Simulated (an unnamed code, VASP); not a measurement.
# YSb in two plane-wave programs, part 2 of 2

Aim: how closely do two programs agree when they are given the same cell, functional and k mesh?

VASP 6.6.1 and the unnamed code.

So far: Set-up; the unnamed code: relaxation of cell and atoms, r2SCAN with rVV10.

**3. VASP: relaxation of cell and atoms, r2SCAN with rVV10**

Level of this step: r2SCAN with rVV10; plane waves and PAW (Sb, Y_sv) (VASP).

The same cell, functional, mesh and smearing now go to VASP, with its own data sets and cutoff.

Lines of VASP's logs that name or quote its potential files are left out.

The input, INCAR:

```
SYSTEM = YSb
PREC = Accurate
ENCUT = 450
EDIFF = 1E-06
NELM = 100
ISMEAR = 1
SIGMA = 0.1
LREAL = .FALSE.
ALGO = Normal
METAGGA = R2SCAN
LUSE_VDW = .TRUE.
IVDW_NL = 2
BPARAM = 11.95
CPARAM = 0.0093
LASPH = .TRUE.
NBANDS = 14
LORBIT = 11
LWAVE = .FALSE.
LCHARG = .FALSE.
KPAR = 2
IBRION = 2
NSW = 50
ISIF = 3
EDIFFG = -0.01
```

The input, POSCAR:

```
YSb
1.0
    0.0000000000      3.0822500000      3.0822500000
    3.0822500000      0.0000000000      3.0822500000
    3.0822500000      3.0822500000      0.0000000000
Sb Y
1 1
Direct
    0.0000000000      0.0000000000      0.0000000000
    0.5000000000      0.5000000000      0.5000000000
```

The input, KPOINTS:

```
Automatic mesh
0
Gamma
8 8 8
0 0 0
```

PAW data sets: Sb and Y_sv (PBE family, release 64).

The run is started by

```bash
$ mpirun -np 2 vasp_std
```

Numbers of over 12 decimals in the logs are rounded to 6 here.

What it wrote:

```text
[banner, memory and clock lines left out]
running    2 mpi-ranks, on    1 nodes
 distrk:  each k-point on    1 cores,    2 groups
 distr:  one band on    1 cores,    1 groups

 POSCAR found type information on POSCAR SbY
 POSCAR found :  2 types and       2 ions
|                                                                             |
|               ----> ADVICE to this user running VASP <----                  |
|                                                                             |
|     You have switched on vdW-DFT.                                           |
|     This routine was written and supplied by Jiri Klimes. We recommend      |
|     that you carefully read and cite the following publications:            |
|       J. Klimes, D.R. Bowler, A. Michelides                                 |
|          J. Phys.: Cond Matt. 22 022201 (2010)                              |
|       J. Klimes, D.R. Bowler, A. Michelides                                 |
|          Phys. Rev. B. 83, 195131 (2011)                                    |
|     and references therein.                                                 |
|                                                                             |

|                                                                             |
|               ----> ADVICE to this user running VASP <----                  |
|                                                                             |
|     You enforced a specific xc type in the INCAR file but a different       |
|     [... a line on the potential file left out ...]
|     I HOPE YOU KNOW WHAT YOU ARE DOING!                                     |
|                                                                             |

 LDA part: xc-table for (None), standard interpolation
 POSCAR, INCAR and KPOINTS ok, starting setup
 FFT: planning ... GRIDC
 FFT: planning ... GRID_SOFT
 FFT: planning ... GRID
 WAVECAR not read
 entering main loop
       N       E                     dE             d eps       ncg     rms          rms(c)
Total rVV10 correction in eV:      0.3761847    20.3187246
Total rVV10 correction in eV:      0.3761847    20.3187246
DAV:   1     0.118365663344E+02    0.11837E+02   -0.66342E+03   820   0.917E+02
DAV:   2    -0.477377198230E+02   -0.59574E+02   -0.56180E+02  1068   0.206E+02
DAV:   3    -0.523712418399E+02   -0.46335E+01   -0.45486E+01  1510   0.382E+01
DAV:   4    -0.524657391420E+02   -0.94497E-01   -0.94447E-01   870   0.582E+00
DAV:   5    -0.524674724294E+02   -0.17333E-02   -0.17332E-02  1174   0.771E-01    0.262E+01
Total rVV10 correction in eV:      0.3737992    20.3187247
Total rVV10 correction in eV:      0.3737992    20.3187247
DAV:   6    -0.484969897277E+02    0.39705E+01   -0.21446E+00  1170   0.994E+00    0.178E+01
Total rVV10 correction in eV:      0.3774192    20.3187247
Total rVV10 correction in eV:      0.3774192    20.3187247
DAV:   7    -0.484880503255E+02    0.89394E-02   -0.14532E+00   944   0.796E+00    0.411E+00
Total rVV10 correction in eV:      0.3763369    20.3187247
Total rVV10 correction in eV:      0.3763369    20.3187247
DAV:   8    -0.484205032833E+02    0.67547E-01   -0.13307E-01   878   0.261E+00    0.158E+00
Total rVV10 correction in eV:      0.3759322    20.3187247
Total rVV10 correction in eV:      0.3759322    20.3187247
DAV:   9    -0.484076187763E+02    0.12885E-01   -0.66351E-02   938   0.163E+00    0.425E-01
Total rVV10 correction in eV:      0.3759973    20.3187247
Total rVV10 correction in eV:      0.3759973    20.3187247
DAV:  10    -0.484075793871E+02    0.39389E-04   -0.23306E-03   980   0.369E-01    0.783E-02
Total rVV10 correction in eV:      0.3759561    20.3187247
Total rVV10 correction in eV:      0.3759561    20.3187247
DAV:  11    -0.484076871774E+02   -0.10779E-03   -0.21638E-04  1024   0.115E-01    0.355E-02
Total rVV10 correction in eV:      0.3759700    20.3187247
Total rVV10 correction in eV:      0.3759700    20.3187247
DAV:  12    -0.484076900339E+02   -0.28565E-05   -0.16403E-05  1026   0.302E-02    0.251E-02
Total rVV10 correction in eV:      0.3759888    20.3187247
Total rVV10 correction in eV:      0.3759888    20.3187247
DAV:  13    -0.484076926772E+02   -0.26432E-05   -0.30486E-06   920   0.156E-02    0.811E-03
Total rVV10 correction in eV:      0.3759839    20.3187247
Total rVV10 correction in eV:      0.3759839    20.3187247
DAV:  14    -0.484076924857E+02    0.19149E-06   -0.12355E-07   406   0.244E-03
Total rVV10 correction in eV:      0.3759804    20.3187247
Total rVV10 correction in eV:      0.3759804    20.3187247
Total rVV10 correction in eV:      0.3759799    20.3187247
Total rVV10 correction in eV:      0.3759799    20.3187247
   1 F= -.48407692E+02 E0= -.48407552E+02  d E =-.484077E+02
 curvature:   0.00 expect dE= 0.000E+00 dE for cont linesearch  0.000E+00
 trial: gam= 0.00000 g(F)=  0.736E-60 g(S)=  0.664E-02 ort = 0.000E+00 (trialstep = 0.100E+01)
 search vector abs. value=  0.664E-02
 bond charge predicted
       N       E                     dE             d eps       ncg     rms          rms(c)
Total rVV10 correction in eV:      0.3759932    20.3187247
Total rVV10 correction in eV:      0.3759932    20.3187247
DAV:   1    -0.484370513908E+02   -0.29359E-01   -0.64681E-01  1004   0.591E+00    0.117E+00
Total rVV10 correction in eV:      0.3785283    20.3187247
Total rVV10 correction in eV:      0.3785283    20.3187247
DAV:   2    -0.484184389499E+02    0.18612E-01   -0.84438E-02  1032   0.215E+00    0.716E-01
Total rVV10 correction in eV:      0.3810569    20.3187247
Total rVV10 correction in eV:      0.3810569    20.3187247
DAV:   3    -0.484082302745E+02    0.10209E-01   -0.55121E-02  1430   0.142E+00    0.848E-01
Total rVV10 correction in eV:      0.3806223    20.3187247
Total rVV10 correction in eV:      0.3806223    20.3187247
DAV:   4    -0.484080561648E+02    0.17411E-03   -0.39406E-03  1378   0.451E-01    0.437E-01
Total rVV10 correction in eV:      0.3811095    20.3187247
Total rVV10 correction in eV:      0.3811095    20.3187247
DAV:   5    -0.484085961413E+02   -0.53998E-03   -0.22063E-03  1346   0.170E-01    0.471E-02
Total rVV10 correction in eV:      0.3811631    20.3187247
Total rVV10 correction in eV:      0.3811631    20.3187247
DAV:   6    -0.484085728770E+02    0.23264E-04   -0.15429E-04   928   0.984E-02    0.621E-02
Total rVV10 correction in eV:      0.3811754    20.3187247
Total rVV10 correction in eV:      0.3811754    20.3187247
DAV:   7    -0.484085838864E+02   -0.11009E-04   -0.13919E-05  1296   0.250E-02    0.312E-02
Total rVV10 correction in eV:      0.3811704    20.3187247
Total rVV10 correction in eV:      0.3811704    20.3187247
DAV:   8    -0.484085822235E+02    0.16629E-05   -0.50145E-06   914   0.193E-02    0.827E-03
Total rVV10 correction in eV:      0.3811772    20.3187247
Total rVV10 correction in eV:      0.3811772    20.3187247
DAV:   9    -0.484085802225E+02    0.20010E-05   -0.15345E-06   902   0.109E-02    0.497E-03
Total rVV10 correction in eV:      0.3811774    20.3187247
Total rVV10 correction in eV:      0.3811774    20.3187247
DAV:  10    -0.484085805034E+02   -0.28090E-06   -0.17925E-07   412   0.315E-03
Total rVV10 correction in eV:      0.3811781    20.3187247
Total rVV10 correction in eV:      0.3811781    20.3187247
Total rVV10 correction in eV:      0.3811776    20.3187247
Total rVV10 correction in eV:      0.3811776    20.3187247
   2 F= -.48408581E+02 E0= -.48408385E+02  d E =-.888018E-03
 trial-energy change:   -0.000888  1 .order   -0.001004   -0.006636    0.004628
 step:   0.5740(harm=  0.5891)  dis= 0.00000  next Energy=   -48.409575 (dE=-0.188E-02)
 bond charge predicted
       N       E                     dE             d eps       ncg     rms          rms(c)
Total rVV10 correction in eV:      0.3811787    20.3187247
Total rVV10 correction in eV:      0.3811787    20.3187247
DAV:   1    -0.484148526079E+02   -0.62724E-02   -0.11878E-01   992   0.252E+00    0.504E-01
Total rVV10 correction in eV:      0.3800759    20.3187247
Total rVV10 correction in eV:      0.3800759    20.3187247
DAV:   2    -0.484113142759E+02    0.35383E-02   -0.14864E-02   986   0.929E-01    0.298E-01
Total rVV10 correction in eV:      0.3790149    20.3187247
Total rVV10 correction in eV:      0.3790149    20.3187247
DAV:   3    -0.484094870600E+02    0.18272E-02   -0.94648E-03  1416   0.592E-01    0.349E-01
Total rVV10 correction in eV:      0.3791820    20.3187247
Total rVV10 correction in eV:      0.3791820    20.3187247
DAV:   4    -0.484094695454E+02    0.17515E-04   -0.61379E-04  1354   0.179E-01    0.186E-01
Total rVV10 correction in eV:      0.3789974    20.3187247
Total rVV10 correction in eV:      0.3789974    20.3187247
DAV:   5    -0.484095790394E+02   -0.10949E-03   -0.37827E-04  1326   0.681E-02    0.211E-02
Total rVV10 correction in eV:      0.3789784    20.3187247
Total rVV10 correction in eV:      0.3789784    20.3187247
DAV:   6    -0.484095776611E+02    0.13783E-05   -0.24556E-05   896   0.395E-02    0.258E-02
Total rVV10 correction in eV:      0.3789712    20.3187247
Total rVV10 correction in eV:      0.3789712    20.3187247
DAV:   7    -0.484095844540E+02   -0.67929E-05   -0.21105E-06  1032   0.999E-03    0.130E-02
Total rVV10 correction in eV:      0.3789746    20.3187247
Total rVV10 correction in eV:      0.3789746    20.3187247
DAV:   8    -0.484095877831E+02   -0.33291E-05   -0.27702E-06   914   0.140E-02    0.620E-03
Total rVV10 correction in eV:      0.3789698    20.3187247
Total rVV10 correction in eV:      0.3789698    20.3187247
DAV:   9    -0.484095876411E+02    0.14203E-06   -0.24917E-07   406   0.429E-03
Total rVV10 correction in eV:      0.3789693    20.3187247
Total rVV10 correction in eV:      0.3789693    20.3187247
Total rVV10 correction in eV:      0.3789695    20.3187247
Total rVV10 correction in eV:      0.3789695    20.3187247
   3 F= -.48409588E+02 E0= -.48409405E+02  d E =-.189516E-02
 curvature:  -0.29 expect dE=-0.438E-07 dE for cont linesearch -0.438E-07
 trial: gam=-0.00471 g(F)=  0.856E-60 g(S)=  0.149E-06 ort = 0.314E-04 (trialstep = 0.915E+00)
 search vector abs. value=  0.103E-09
 reached required accuracy - stopping structural energy minimisation
```

From OUTCAR (step 3):

```text
ion  position               nearest neighbor table
   1  0.000  0.000  0.000-   2 3.08   2 3.08   2 3.08   2 3.08   2 3.08   2 3.08
   2  0.500  0.500  0.500-   1 3.08   1 3.08   1 3.08   1 3.08   1 3.08   1 3.08

  LATTYP: Found a face centered cubic cell.
 ALAT       =     6.1645000000

 Subroutine GETGRP returns: Found 48 space group operations
 (whereof 48 operations were pure point group operations)

The static configuration has the point symmetry O_h .

 Found     29 irreducible k-points:

   k-points           NKPTS =     29   k-points in BZ     NKDIM =     29   number of bands    NBANDS=     14

   dimension x,y,z NGX =    30 NGY =   30 NGZ =   30
   dimension x,y,z NGXF=    60 NGYF=   60 NGZF=   60

   ENCUT  =  450.0 eV  33.07 Ry    5.75 a.u.   7.54  7.54  7.54*2*pi/ulx,y,z

   NELECT =      16.0000    total number of electrons

 k-points in reciprocal lattice and weights: Automatic mesh
   0.00000000  0.00000000  0.00000000       0.002
   0.12500000  0.00000000  0.00000000       0.016
   0.25000000  0.00000000  0.00000000       0.016
   0.37500000  0.00000000  0.00000000       0.016
   0.50000000  0.00000000  0.00000000       0.008
   0.12500000  0.12500000  0.00000000       0.012
   0.25000000  0.12500000  0.00000000       0.047
   0.37500000  0.12500000  0.00000000       0.047
   0.50000000  0.12500000  0.00000000       0.047
[...]
-0.37500000  0.50000000  0.12500000       0.023
  -0.25000000  0.50000000  0.25000000       0.012

 average (electrostatic) potential at core
       1 -91.3924       2 -40.1066

 E-fermi :   5.0433

 k-point     1 :       0.0000    0.0000    0.0000
  band No.  band energies     occupation
      1     -39.3246      2.00000
      2     -18.6237      2.00000
      3     -18.6237      2.00000
      4     -18.6237      2.00000
      5      -5.1729      2.00000
      6       5.7561     -0.00000
      7       5.7561     -0.00000
      8       5.7561     -0.00000
      9       6.4222     -0.00000
     10       6.4222     -0.00000
    ...

 k-point     2 :       0.1250    0.0000    0.0000
  band No.  band energies     occupation
    ...
      4     -18.6243      2.00000
      5      -5.0033      2.00000
      6       4.4271      2.00000
      7       4.8903      2.05260
      8       4.8903      2.05260
      9       6.6720     -0.00000
     10       6.6720     -0.00000
     11       6.9136     -0.00000
     12       8.0021      0.00000
     13       8.0021      0.00000
    ...

 k-point     3 :       0.2500    0.0000    0.0000
  band No.  band energies     occupation
    ...
      4     -18.6257      2.00000
      5      -4.5401      2.00000
      6       2.6984      2.00000
      7       3.9661      2.00000
      8       3.9661      2.00000
      9       7.1931      0.00000
     10       7.1931      0.00000
     11       7.2338      0.00000
     12       9.6602      0.00000
     13       9.6603      0.00000
    ...

  Total        0.0014337      0.0014337      0.0014337      0.0000000      0.0000000      0.0000000
  in kB        0.0387345      0.0387345      0.0387345      0.0000000      0.0000000      0.0000000
  external PRESSURE =       0.0387345 kB  Pullay stress =       0.0000000 kB

  energy-cutoff  :      450.00
  volume of cell :       59.30
      direct lattice vectors                 reciprocal lattice vectors
     0.000000000  3.095174033  3.095174033    -0.161541805  0.161541805  0.161541805
     3.095174033  0.000000000  3.095174033     0.161541805 -0.161541805  0.161541805
     3.095174033  3.095174033  0.000000000     0.161541805  0.161541805 -0.161541805

 POSITION                                       TOTAL-FORCE (eV/Angst)
 -----------------------------------------------------------------------------------
      0.00000      0.00000      0.00000         0.000000      0.000000      0.000000
      3.09517      3.09517      3.09517        -0.000000     -0.000000     -0.000000
 -----------------------------------------------------------------------------------
    total drift:                                0.000000     -0.000000      0.000000

  FREE ENERGIE OF THE ION-ELECTRON SYSTEM (eV)
  ---------------------------------------------------
  free  energy   TOTEN  =       -48.4095876411 eV

  energy  without entropy=      -48.4090384631  energy(sigma->0) =      -48.40940458

 reached required accuracy - stopping structural energy minimisation

 total charge
# of ion       s       p       d       f       tot
--------------------------------------------------
    1        1.092   1.492   0.012   0.000   2.596
    2        2.158   6.312   0.885   0.029   9.384
--------------------------------------------------
tot          3.251   7.803   0.897   0.029  11.980

[... 3 further parts left out ...]
```

CONTCAR:

```
YSb
   1.00000000000000
     0.0000000000000000    3.0951740332840307    3.0951740332840307
     3.0951740332840307    0.0000000000000000    3.0951740332840307
     3.0951740332840307    3.0951740332840307    0.0000000000000000
  Sb              Y
     1     1
Direct
     0.0000000000000000    0.0000000000000000    0.0000000000000000
     0.5000000000000000    0.5000000000000000    0.5000000000000000
```

The k-mesh is coarse for a metal. The run keeps the 48 symmetry operations of its start, so it cannot find a distortion of lower symmetry.

**4. Differences**

Known differences besides the PAW data sets themselves: VASP keeps PBE cores, the unnamed code makes them for the functional; both relaxations stop at a tolerance, which leaves soft axes loose, and VASP keeps its plane-wave basis; the data sets hold 26 valence electrons in the unnamed code (default PAW (the set named soft_2) files) and 16 in VASP; the cutoff is 500 eV in the unnamed code and 450 eV in VASP; the unnamed code adds a Pulay correction to the stress that steers its cell, VASP none. Total energies have different zeros and are not compared.

Compared:

```
                                         quantity  unnamed  VASP  difference
                                      volume (Å³)   59.11  59.30     -0.33 %
edge a after relaxation, in the typed setting (Å)   4.372  4.377     -0.11 %
```

The walks stopped with -0.01 GPa left in the unnamed code and 0.00 GPa in VASP; each walk ends within a tolerance, so the volume difference is uncertain by about these residues over the bulk modulus, most in soft cells.

**5. Results**

```yaml
difference_in_volume_relaxation_of_cell_and_atoms_r2scan_with_rvv10: -0.33 %
```

In words: The difference in volume is -0.33 % (relaxation of cell and atoms, r2SCAN with rVV10), within the 1.2 % picked in this series as the mark of a large difference, as far as the stopping tolerances let one tell. Differences of this kind measure data sets and numerical settings, not the functional's error against experiment.

[Lines on the potential files, build, host, timing and source positions are cut from VASP's logs without a mark.]

[Logs are printed without paths, hosts, clocks, repeated set-up lines and the standing remarks that a program may print on its own settings, such as how far it seeks lower states.]

[Hosts, paths, dates, database ids (printed as entryN), source tags and the programs' standing remarks are cut or masked in the printed files.]
